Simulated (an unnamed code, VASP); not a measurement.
## Cross-check of Ga3Ir between VASP and the unnamed code

Wanted: the spread between two codes on one cell, functional and k mesh. The cell is taken from a series of runs on this material, whose earlier steps may have relaxed, scaled, displaced or heated it; both programs get it as it stands.

Main program and level: unnamed code; plane waves, with VASP 6.6.1 beside it; PBE with D3(BJ).

**1. Set-up**

It takes space group P4_2/mnm (No. 136, tetragonal). The conventional cell has a = 6.521 Å, b = 6.521 Å, c = 6.613 Å, α = 90.00°, β = 90.00°, γ = 90.00°. Nearest to Ga lie 2 Ir at 2.45 Å. Nearest to Ga lie 3 Ir at 2.45 to 2.59 Å and 1 Ga at 2.54 Å. Nearest to Ir lie 8 Ga at 2.45 to 2.59 Å. Farther neighbours are not listed.

**2. The unnamed code: relaxation of cell and atoms, PBE with D3(BJ)**

The unnamed code runs on its default PAW (the set named soft_2) files.

The relaxed volume is the usual yardstick between codes: in a stiff, nearly cubic crystal its relative difference is about their pressure difference at one cell divided by the bulk modulus.

input.yaml reads:

```yaml
crystal:
  lattice:
    - [6.52093372, 0.0, 0.0]
    - [0.0, 6.52093372, 0.0]
    - [0.0, 0.0, 6.6128553]
  atoms:
    - { symbol: Ga, position: [0.0, 0.5, 0.5] }
    - { symbol: Ga, position: [0.5, 0.0, 0.0] }
    - { symbol: Ga, position: [0.5, 0.0, 0.5] }
    - { symbol: Ga, position: [0.0, 0.5, 0.0] }
    - { symbol: Ga, position: [0.36223589, 0.63776411, 0.25837275] }
    - { symbol: Ga, position: [0.63776411, 0.36223589, 0.25837275] }
    - { symbol: Ga, position: [0.13776411, 0.13776411, 0.75837275] }
    - { symbol: Ga, position: [0.86223589, 0.86223589, 0.75837275] }
    - { symbol: Ga, position: [0.63776411, 0.36223589, 0.74162725] }
    - { symbol: Ga, position: [0.36223589, 0.63776411, 0.74162725] }
    - { symbol: Ga, position: [0.86223589, 0.86223589, 0.24162725] }
    - { symbol: Ga, position: [0.13776411, 0.13776411, 0.24162725] }
    - { symbol: Ir, position: [0.16030357, 0.83969643, 0.5] }
    - { symbol: Ir, position: [0.83969643, 0.16030357, 0.5] }
    - { symbol: Ir, position: [0.33969643, 0.33969643, 0.0] }
    - { symbol: Ir, position: [0.66030357, 0.66030357, 0.0] }
kpoints:
  mp_grid: { grid: [5, 5, 5] }
scf:
  occupations: { method: fermi_dirac, width: 0.1 }
hamiltonian:
  xc: pbe
  pseudopotentials: { kind: paw }
  dispersion: d3bj
output:
  forces: true
  stress: true
  write_density: true
  write_potential: true
  elf: true
  volumetric_format: npy
relax:
  f_tol: 0.01
  max_steps: 60
  cell: {}
```

Started as:

```bash
$ dft run input.yaml --threads 4 --pin off --max-ram 8192MiB --backend cpu --events-out ev --progress --plain --runs-dir out
```

Numbers of over 12 decimals in the logs are rounded to 6 here.

Output:

```text
Engine: dft, x86_64-unknown-linux-gnu
Pseudopotentials: kind: paw
Pseudopotential: Ga, paw, valence charge 13, recommended cutoff 420 eV (normal), Ga.paw
Pseudopotential: Ir, paw, valence charge 17, recommended cutoff 420 eV (normal), Ir.paw
Functional definition: PBE
  parameter kappa = 0.804
  parameter beta = 0.066725
  exchange = pbe_x(kappa = kappa, mu = beta*pi^2/3)
  correlation = pbe_c(beta = beta)
Crystal: 16 atoms, lattice volume = 281.196 Å³
Basis set: ecut = 420 eV, 5475 PW (Γ), exchange–correlation on 90×90×90 points (8 copies of the dense FFT grid, shifted against one another)
Bands: 135, of which v1, the nominal top of the filled ones, is band 112 counted from 1 (111 counted from 0)
Symmetry: 16 space group operations
Space group: P42/mnm (ITA 136), of the structure as read, at distance tolerance 6.6e-5 Å
k-points: 18 of 125
Non-local potential: Ga, projectors of the file, l = 0: 2, l = 1: 2, l = 2: 3, l = 3: 1
Non-local potential: Ir, projectors of the file, l = 0: 3, l = 1: 2, l = 2: 2, l = 3: 1
PAW form: soft (Blöchl's): semilocal exchange-correlation on the pseudo side does not see the compensation charge
PAW one-centre angular grid: Ga, 590 points (default); XC on 64 Gauss nodes
PAW one-centre angular grid: Ir, 590 points (default); XC on 64 Gauss nodes
Initial density: superposition of atomic densities (neutral atoms: chi_scale 0, normalization atom), corrected by the library's trained network
Initial wavefunctions: pseudopotential atomic-orbital guess
Functional: x = pbe(κ = 0.804, μ = 0.219515), c = pbe(β = 0.066725)
SCF iter   1: F=—  HF=-93148.986645 eV  |F-HF|=—  |Δ(HF+E_count)|=         —  Δρ=5.22e-3  dr2=4.80e-2  ethr=1.77e-3  ⟨swp⟩=5.4  Hψ=8241  notcnv=0  defer=18
preconditioner: auto → Kerker (q_TF=auto, 2.627 Å⁻¹)  [metal: Δε(μ)=0.135 eV  Ē_g=14.425 eV  σ=0.100 eV  W_gap=0.32  n_scr=80 (ndim 8)  ℏωp=30.7 eV  f_vac=0.007  D(μ)=1.37/eV (n_scr^D=0)]
SCF iter   2: F=—  HF=-93148.986424 eV  |F-HF|=—  |Δ(HF+E_count)|=   2.21e-4  Δρ=3.03e-3  dr2=1.91e-2  ethr=2.14e-5  ⟨swp⟩=1.9  Hψ=3031  notcnv=0  defer=31
SCF iter   3: F=—  HF=-93148.985724 eV  |F-HF|=—  |Δ(HF+E_count)|=   7.00e-4  Δρ=5.40e-4  dr2=1.57e-3  ethr=8.53e-6  ⟨swp⟩=2.0  Hψ=2898  notcnv=0  defer=31
SCF iter   4: F=—  HF=-93148.985290 eV  |F-HF|=—  |Δ(HF+E_count)|=   4.34e-4  Δρ=3.53e-4  dr2=6.64e-4  ethr=6.99e-7  ⟨swp⟩=2.0  Hψ=4044  notcnv=0  defer=31
SCF iter   5: F=—  HF=-93148.985125 eV  |F-HF|=—  |Δ(HF+E_count)|=   1.66e-4  Δρ=1.27e-4  dr2=1.15e-4  ethr=2.96e-7  ⟨swp⟩=2.0  Hψ=4046  notcnv=0  defer=31
SCF iter   6: F=—  HF=-93148.985094 eV  |F-HF|=—  |Δ(HF+E_count)|=   3.03e-5  Δρ=3.64e-5  dr2=7.73e-6  ethr=5.11e-8  ⟨swp⟩=2.0  Hψ=2938  notcnv=0  defer=31
SCF iter   7: F=—  HF=-93148.984967 eV  |F-HF|=—  |Δ(HF+E_count)|=   1.27e-4  Δρ=2.51e-5  dr2=1.51e-6  ethr=3.45e-9  ⟨swp⟩=2.0  Hψ=4046  notcnv=0  defer=31
SCF iter   8: F=—  HF=-93148.984966 eV  |F-HF|=—  |Δ(HF+E_count)|=   1.29e-6  Δρ=9.56e-6  dr2=3.39e-7  ethr=6.75e-10  ⟨swp⟩=2.0  Hψ=4046  notcnv=0  defer=31
SCF iter   9: F=-93148.984966 eV  HF=-93148.984966 eV  |F-HF|=2.49e-9  |Δ(HF+E_count)|=   9.41e-8  Δρ=2.42e-6  dr2=2.47e-8  ethr=4.46e-11  ⟨swp⟩=7.8  Hψ=14820  notcnv=0
SCF 1 converged in 9 iterations: F = -93148.984966 eV  dr2 = 2.47e-8
  greatest PAW one-centre occupation: 1.000 electrons in one spin orbital (limit 2), on the Ir atom at site 13 (counted from 0), in its partial waves of l = 0
relax step   1: F+E_penalty+E_count = -93148.98496619 eV  Δ(F+E_penalty+E_count) = +0.000e0 eV  max|allowed force component| = 1.071e-1 eV/Å  Δτ_max = 0.0000 Å  P = +0.233 GPa  Ω = 281.196 Å³  (9 SCF iters, dr2 threshold 1.00e-7 eV, accepted)
Crystal: 16 atoms, lattice volume = 280.494 Å³
Basis set: ecut = 420 eV, 5467 PW (Γ), exchange–correlation on 90×90×90 points (8 copies of the dense FFT grid, shifted against one another)
Initial density: handed on by an earlier stage of this run
Initial wavefunctions: those handed on with the density
iter 1 solved again at ethr=2.22e-6 eV; its pass at ethr=3.10e-3 eV (dr2=4.98e-3 eV) is discarded
SCF iter   1: F=—  HF=-93149.002728 eV  |F-HF|=—  |Δ(HF+E_count)|=         —  Δρ=2.16e-3  dr2=5.00e-3  ethr=2.22e-6  ⟨swp⟩=2.6  Hψ=10020  notcnv=0
preconditioner: auto → Kerker (q_TF=auto, 2.628 Å⁻¹)  [metal: Δε(μ)=0.077 eV  Ē_g=14.439 eV  σ=0.100 eV  W_gap=0.19  n_scr=80 (ndim 8)  ℏωp=30.7 eV  f_vac=0.007  D(μ)=1.62/eV (n_scr^D=6)]
SCF iter   2: F=—  HF=-93149.002052 eV  |F-HF|=—  |Δ(HF+E_count)|=   6.76e-4  Δρ=1.18e-3  dr2=1.80e-3  ethr=2.22e-6  ⟨swp⟩=1.0  Hψ=2430  notcnv=0
SCF iter   3: F=—  HF=-93149.001768 eV  |F-HF|=—  |Δ(HF+E_count)|=   2.84e-4  Δρ=1.44e-4  dr2=9.28e-5  ethr=8.05e-7  ⟨swp⟩=2.4  Hψ=4373  notcnv=0
SCF iter   4: F=—  HF=-93149.001632 eV  |F-HF|=—  |Δ(HF+E_count)|=   1.36e-4  Δρ=6.85e-5  dr2=1.09e-5  ethr=4.14e-8  ⟨swp⟩=2.0  Hψ=4161  notcnv=0
[...]
Fermi energy:    13.247978 eV
--- Per-component energies (eV) ---
  E_band       = -1143.338035
  E_kinetic    = 3889.568884
  E_local      = -28943.065367  (includes V_loc(G=0)·N_el)
  E_nonlocal   = 5379.114663
  E_hartree    = 13141.214891
  E_xc         = -1906.322502
  E_vxc        = -1902.968195  (∫ρ·V_xc dr)
  E_paw        = -60751.923127  (= ΣΔE_a)
  E_vpaw       = -5848.416819  (= ΣTr[D̂ρ^β])
  E_aug_tail   = -0.000973  (compensation charges beyond the density's cutoff)
  E_ewald      = -23951.374235
  E_disp       = -6.145836  (pairwise vdW)
  E_smearing   = -0.069778  (= −TS)
  E_closure    = 0.000000  (closes the sum)
  Σ components = -93149.003379   (vs F -93149.003379, Δ=0.00e0)
--- Forces (eV/Å), atoms counted from 1 ---
  atom   1  Ga    -0.00000000    -0.00000000     0.00000000
  atom   2  Ga    -0.00000000     0.00000000     0.00000000
  atom   3  Ga    -0.00000000    -0.00000000     0.00000000
  atom   4  Ga    -0.00000000     0.00000000     0.00000000
  atom   5  Ga    -0.00826065     0.00826065    -0.00547064
  atom   6  Ga     0.00826065    -0.00826065    -0.00547064
  atom   7  Ga     0.00826065     0.00826065    -0.00547064
  atom   8  Ga    -0.00826065    -0.00826065    -0.00547064
  atom   9  Ga     0.00826065    -0.00826065     0.00547064
  atom  10  Ga    -0.00826065     0.00826065     0.00547064
  atom  11  Ga    -0.00826065    -0.00826065     0.00547064
  atom  12  Ga     0.00826065     0.00826065     0.00547064
  atom  13  Ir     0.00453535    -0.00453535    -0.00000000
  atom  14  Ir    -0.00453535     0.00453535     0.00000000
  atom  15  Ir    -0.00453535    -0.00453535     0.00000000
  atom  16  Ir     0.00453535     0.00453535    -0.00000000
  max |Σ_I F_I| component: 1.21e-17 eV/Å
--- Stress (GPa, compression-positive) ---
       -0.040729      -0.000000       0.000000
       -0.000000      -0.040729      -0.000000
        0.000000      -0.000000       0.032239
  P = ⅓ Tr σ = -0.0164 GPa (-0.164 kbar)
--- Band table (eV; the first three rows and the last of 18) ---
  k-point 0: bands = [... 108 lower, 11.4011, 11.4723, 12.4543, 13.0538, 13.1922, 13.1922, 13.2713, 13.5303, ... 19 higher]
  k-point 1: bands = [... 108 lower, 11.3308, 11.3308, 12.6726, 12.7823, 13.5557, 13.5557, 13.5614, 13.7703, ... 19 higher]
  k-point 2: bands = [... 108 lower, 11.2326, 11.2326, 12.4511, 12.7674, 13.9303, 13.9858, 13.9858, 14.0977, ... 19 higher]
  k-point 17: bands = [... 108 lower, 12.0697, 12.0955, 12.9306, 12.9968, 13.8638, 13.9083, 13.9171, 14.3202, ... 19 higher]
--- Relaxed structure (4 steps of the walk, 4 accepted, 1 SCFs on fresh bases) ---
  F+E_penalty+E_count = -93149.00337859 eV   max|allowed force component| = 8.261e-3 eV/Å   (the final SCF, on the basis selected at the relaxed cell)
  cell:  # Å, volume = 280.9698 Å³
    - [6.536403, 0, 0]
    - [0, 6.536403, 0]
    - [0, 0, 6.576307]
  atoms:
    - { symbol: Ga, position: [0, 0.5, 0.500000] }
    - { symbol: Ga, position: [0.5, 0, 0] }
    - { symbol: Ga, position: [0.5, 0, 0.500000] }
    - { symbol: Ga, position: [0, 0.5, 0] }
    - { symbol: Ga, position: [0.360527, 0.639473, 0.258335] }
    - { symbol: Ga, position: [0.639473, 0.360527, 0.258335] }
    - { symbol: Ga, position: [0.139473, 0.139473, 0.758335] }
    - { symbol: Ga, position: [0.860527, 0.860527, 0.758335] }
    - { symbol: Ga, position: [0.639473, 0.360527, 0.741665] }
    - { symbol: Ga, position: [0.360527, 0.639473, 0.741665] }
    - { symbol: Ga, position: [0.860527, 0.860527, 0.241665] }
    - { symbol: Ga, position: [0.139473, 0.139473, 0.241665] }
    - { symbol: Ir, position: [0.158601, 0.841399, 0.500000] }
    - { symbol: Ir, position: [0.841399, 0.158601, 0.500000] }
    - { symbol: Ir, position: [0.341399, 0.341399, 0] }
    - { symbol: Ir, position: [0.658601, 0.658601, 0] }
```

Wall time 78 s (4 threads of Intel Xeon at 2.70GHz, shared host); peak memory 1.4 GiB.

The column dr2 measures how far the density is from self-consistency, as an energy; F and HF (Harris–Foulkes) agree once it is small.

(Continued in part 2 of 2.)

[Lines on the potential files, build, host, timing and source positions are cut from VASP's logs without a mark.]

[Logs are printed without paths, hosts, clocks, repeated set-up lines and the standing remarks that a program may print on its own settings, such as how far it seeks lower states.]

[Hosts, paths, dates, database ids (printed as entryN), source tags and the programs' standing remarks are cut or masked in the printed files.]

[VASP runs that did not converge can be left out without a line of their own.]
